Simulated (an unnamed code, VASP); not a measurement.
# MoS2 in two plane-wave programs, part 2 of 2

One calculation is typed for both programs; each brings its own data sets and cutoff. How far apart do they land?

VASP 6.6.1 and the unnamed code.

So far. Step 3 (unnamed code: single point, LDA): The run ends at a pressure of 1.07 GPa, with forces up to 0.18 eV/Å. Step 6 (VASP: single point, r2SCAN): The run ends at a pressure of 9.72 GPa, with forces up to 0.18 eV/Å.

The database entry behind the starting cell has ideal inner coordinates that were not refined, so it need not match the best structure at ambient conditions.

**7. The unnamed code: single point, r2SCAN**

Level of this step: the unnamed code beside VASP: Kohn-Sham DFT, plane waves, r2SCAN (unnamed code).

The same cell, functional, mesh and smearing now go to the unnamed code, which takes its cutoff from its data sets.

Input file input.yaml:

```yaml
crystal:
  lattice:
    - [3.1320146794, 0.0, 0.0]
    - [-1.5660073397, 2.7124042785, 0.0]
    - [0.0, 0.0, 5.5991974066]
  atoms:
    - { symbol: Mo, position: [0.0, 0.0, 0.5] }
    - { symbol: S, position: [0.333333333, 0.666666667, 0.2191789437] }
    - { symbol: S, position: [0.666666667, 0.333333333, 0.7808210563] }
hamiltonian:
  xc: r2scan
  pseudopotentials: { kind: paw }
kpoints:
  mp_grid: { grid: [9, 9, 5] }
scf:
  occupations: { method: gaussian, width: 0.02 }
  n_extra_bands: 4
output:
  forces: true
  stress: true
  eigenvalues: true
```

Launch:

```sh
$ dft run input.yaml --threads 4 --pin off --max-ram 9216MiB --backend cpu --events-out ev --progress --plain --runs-dir out
```

Numbers of over 12 decimals in the logs are rounded to 6 here.

Output:

```text
[...]
Crystal: 3 atoms, lattice volume = 47.567 Å³
Basis set: ecut = 500 eV, 1185 PW (Γ), exchange–correlation on 96×96×180 points (64 copies of the dense FFT grid, shifted against one another)
Bands: 17, of which v1, the nominal top of the filled ones, is band 13 counted from 1 (12 counted from 0)
Symmetry: 12 space group operations
[...]
k-points: 50 of 405
[...]
--- Band table (eV; the first three rows and the last of 50) ---
  k-point 0: bands = [... 9 lower, 11.5079, 12.1836, 12.1948, 12.1948, 13.0198, 13.0198, 16.1791, 16.1791]
  k-point 1: bands = [... 9 lower, 10.3309, 12.1818, 12.1818, 12.8734, 12.8734, 12.9485, 16.4446, 16.4446]
  k-point 2: bands = [... 9 lower, 8.9940, 12.1619, 12.1619, 12.6631, 12.6631, 13.4506, 16.8720, 16.8720]
  k-point 49: bands = [... 9 lower, 8.4780, 8.8958, 8.8958, 13.2631, 13.2631, 14.1865, 17.5868, 17.5868]
[key lines of the parts left out:]
SCF converged after 7 iterations
Free energy (F): -6781.065516 eV
Fermi energy:    13.260845 eV
P = ⅓ Tr σ = 9.7174 GPa (97.174 kbar)
```

Elapsed: 1.7 s, on 4 threads of Arm Neoverse V1, shared host; peak memory 0.47 GiB.

The run ends at a pressure of 9.72 GPa, with forces up to 0.19 eV/Å.

**8. Side by side**

What differs besides the data sets and the points named for the pairs above, as far as they apply: VASP keeps PBE cores, the unnamed code makes them for the functional; the cutoff is 500 eV in the unnamed code and 450 eV in VASP. Total energies have different zeros and are not compared.

Compared:

```csv
quantity,unnamed code,VASP,difference
pressure (GPa),9.72,9.72,0.00
```

Forces (eV/Å; atoms numbered as in POSCAR):

```csv
atom,"unnamed code x, y, z","VASP x, y, z"
Mo1,"0.000, 0.000, 0.000","0.000, 0.000, 0.000"
S2,"0.000, 0.000, 0.185","0.000, 0.000, 0.183"
S3,"0.000, 0.000, -0.185","0.000, 0.000, -0.183"
```

The forces differ by 1.2 meV/Å r.m.s., which is 1.4 % of the r.m.s. force of 0.09 eV/Å (both taken over all components). The unnamed code's pressure holds a Pulay correction of 0.04 GPa; VASP's holds none.

**9. The unnamed code: single point, HSE06**

A single point gives forces, pressure and levels at one fixed geometry, so differences don't come from the geometry; what else differs is listed under the comparison. The cell compared in this pair holds 47.76 Å³, against 47.57 Å³ for the pair before.

Input file input.yaml:

```yaml
crystal:
  lattice:
    - [1.5386835631, 0.888359365, 5.8229421375]
    - [-1.5386835631, 0.888359365, 5.8229421375]
    - [0.0, -1.77671873, 5.8229421375]
  atoms:
    - { symbol: Mo, position: [0.0, 0.0, 0.0] }
    - { symbol: S, position: [0.7588825991, 0.7588825991, 0.7588825991] }
    - { symbol: S, position: [0.2411174009, 0.2411174009, 0.2411174009] }
hamiltonian:
  xc: { exchange: pbe, correlation: pbe, exx: { coeff: 0.25, omega: 0.2 } }
  pseudopotentials: { kind: paw }
kpoints:
  mp_grid: { grid: [5, 5, 5] }
scf:
  occupations: { method: gaussian, width: 0.02 }
  n_extra_bands: 4
output:
  forces: true
  stress: true
  eigenvalues: true
```

Output:

```text
Warning: crystal.lattice misses the space group found at crystal.symmetry.tolerance 1.0e-5 in a digit that the deck types, which is why this is a warning: making the lattice exact moves one of its numbers by a whole unit of that number's last typed decimal, or more. The operation that it misses by the most changes a squared length by the fraction 8.49e-9. The run uses the lattice that is a stretch of the typed one, w [...]
[...]
P = ⅓ Tr σ = 4.6512 GPa (46.512 kbar)
--- Band table (eV; the first three rows and the last of 19) ---
  k-point 0: bands = [... 9 lower, 10.7422, 11.2175, 11.9922, 11.9922, 13.1744, 13.1744, 16.8013, 16.8013]
  k-point 1: bands = [... 9 lower, 9.0098, 10.6371, 10.8856, 10.9895, 13.4755, 14.2866, 16.4553, 16.5247]
  k-point 2: bands = [... 9 lower, 8.2597, 9.2486, 10.3916, 11.2835, 14.8373, 15.2670, 16.5706, 17.6135]
  k-point 18: bands = [... 9 lower, 8.9803, 9.6644, 10.7046, 11.5948, 13.9419, 14.2774, 16.0295, 17.1421]
[key lines of the parts left out:]
Free energy (F): -6764.596328 eV
Fermi energy:    12.707727 eV
```

Wall time 15 s (4 threads); peak memory 1.1 GiB; 54 s of CPU time.

The run ends at a pressure of 4.65 GPa, with forces up to 0.31 eV/Å.

**10. VASP: single point, HSE06**

The same cell, functional, mesh and smearing now go to VASP, with its own data sets and cutoff.

Input file INCAR:

```
SYSTEM = MoS2
PREC = Accurate
ENCUT = 450
EDIFF = 1E-05
NELM = 100
ISMEAR = 0
SIGMA = 0.02
LREAL = .FALSE.
ALGO = Normal
LHFCALC = .TRUE.
AEXX = 0.25
GGA = PE
HFSCREEN = 0.2
LASPH = .TRUE.
NBANDS = 17
PRECFOCK = Fast
LWAVE = .FALSE.
LCHARG = .FALSE.
KPAR = 4
```

Input file POSCAR:

```
MoS2
1.0
    1.5386835631      0.8883593650      5.8229421375
   -1.5386835631      0.8883593650      5.8229421375
    0.0000000000     -1.7767187300      5.8229421375
Mo S
1 2
Direct
    0.0000000000      0.0000000000      0.0000000000
    0.7588825991      0.7588825991      0.7588825991
    0.2411174009      0.2411174009      0.2411174009
```

Input file KPOINTS:

```
Automatic mesh
0
Gamma
5 5 5
0 0 0
```

The projector-augmented-wave data sets are Mo_sv and S (PBE family, release 64).

Launch:

```sh
$ mpirun -np 4 vasp_std
```

Output:

```text
[banner, memory and clock lines left out]
running    4 mpi-ranks, on    1 nodes
[...]
LDA part: xc-table for (Slater+PW92), standard interpolation
 found WAVECAR, reading the header
 POSCAR, INCAR and KPOINTS ok, starting setup
[...]
reading WAVECAR
 the WAVECAR file was read successfully
 initial charge from wavefunction
 entering main loop
       N       E                     dE             d eps       ncg     rms          rms(c)
DAV:   1    -0.250380752975E+02   -0.25038E+02   -0.71461E-01   688   0.610E+00    0.232E+00
DAV:   2    -0.250127701269E+02    0.25305E-01   -0.23510E-01   671   0.356E+00    0.155E+00
DAV:   3    -0.250172554775E+02   -0.44854E-02   -0.62522E-03   651   0.678E-01    0.829E-01
DAV:   4    -0.250160930449E+02    0.11624E-02   -0.10642E-02   665   0.612E-01    0.428E-01
DAV:   5    -0.250160871019E+02    0.59430E-05   -0.12056E-03   652   0.301E-01    0.266E-01
DAV:   6    -0.250160976163E+02   -0.10514E-04   -0.41859E-04   695   0.123E-01    0.168E-01
DAV:   7    -0.250160810596E+02    0.16557E-04   -0.88218E-05   656   0.759E-02    0.861E-02
DAV:   8    -0.250160838279E+02   -0.27684E-05   -0.12845E-05   334   0.216E-02
   1 F= -.25016084E+02 E0= -.25016084E+02  d E =-.709018E-08
```

OUTCAR, selected parts (step 10):

```text
 POSITION                                       TOTAL-FORCE (eV/Angst)
 -----------------------------------------------------------------------------------
      0.00000      0.00000      0.00000        -0.000000     -0.000000     -0.000000
      0.00000      0.00000     13.25679         0.000000      0.000000     -0.338952
      0.00000      0.00000      4.21204         0.000000     -0.000000      0.338952
 -----------------------------------------------------------------------------------
    total drift:                               -0.000000     -0.000000      0.000000

  FREE ENERGIE OF THE ION-ELECTRON SYSTEM (eV)
  ---------------------------------------------------
  free  energy   TOTEN  =       -25.0160838279 eV

  energy  without entropy=      -25.0160838208  energy(sigma->0) =      -25.01608382

[... 3 further parts left out ...]
[key lines of the parts left out:]
E-fermi :   8.8699
```

**11. Comparison**

What differs besides the data sets and the points named for the pairs above, as far as they apply: exact exchange at q = 0 is treated differently, which shows on coarse meshes; VASP takes a coarser grid for exact exchange (PRECFOCK = Fast). Total energies have different zeros and are not compared.

The two programs side by side:

```csv
quantity,unnamed code,VASP,difference
gap on the k mesh (eV),0.121,0.137,-0.016
```

Forces (eV/Å; atoms numbered as in POSCAR):

```csv
atom,"unnamed code x, y, z","VASP x, y, z"
Mo1,"0.000, 0.000, 0.000","0.000, 0.000, 0.000"
S2,"0.000, 0.000, -0.311","0.000, 0.000, -0.339"
S3,"0.000, 0.000, 0.311","0.000, 0.000, 0.339"
```

The forces differ by 13 meV/Å r.m.s., which is 8.4 % of the r.m.s. force of 0.16 eV/Å (both taken over all components).

**12. What moves the difference**

The difference is large enough to ask for its cause, so further runs change the set-up of one program at a time, as the table lists.

```csv
run,r.m.s. force difference (meV/Å)
as above,13
"cores kept as stored, as VASP does",8.1
The unnamed code's larger PAW set (cutoff 640 eV),11
```

Wall times of the further runs, in the table's order: the unnamed code 16 s and the unnamed code 47 s, on 4 threads of Arm Neoverse V1, shared host.

**13. What came out**

```
r.m.s. force difference (single point, LDA)    : 29 meV/Å
difference in pressure (single point, LDA)     : -0.56 GPa
r.m.s. force difference (single point, r2SCAN) : 1.2 meV/Å
r.m.s. force difference (single point, HSE06)  : 13 meV/Å
```

In words: The r.m.s. force difference is 29 meV/Å (single point, LDA), beyond the 12 meV/Å picked in this series as the mark of a large difference. For single point, LDA: no further run halves the r.m.s. force difference; only the unnamed code's side was varied, and the unnamed code's runs with other potentials lie closer to each other than to VASP, which for this quantity points to VASP's side; this was not tested here. The all-electron run, which needs no data set, lies 27 meV/Å from VASP, against 29 for the unnamed code's PAW result. For single point, HSE06: cores kept as stored, as VASP does cuts the r.m.s. force difference from 13 to 8.1 meV/Å; whether that points to the cause isn't shown, since only the unnamed code's side was varied. 2 further runs on this material are not shown. How closely two codes agree says nothing of how well the functional describes the real material.

[Lines on the potential files, build, host, timing and source positions are cut from VASP's logs without a mark.]

[Logs are printed without paths, hosts, clocks, repeated set-up lines and the standing remarks that a program may print on its own settings, such as how far it seeks lower states.]

[Hosts, paths, dates, database ids (printed as entryN), source tags and the programs' standing remarks are cut or masked in the printed files.]
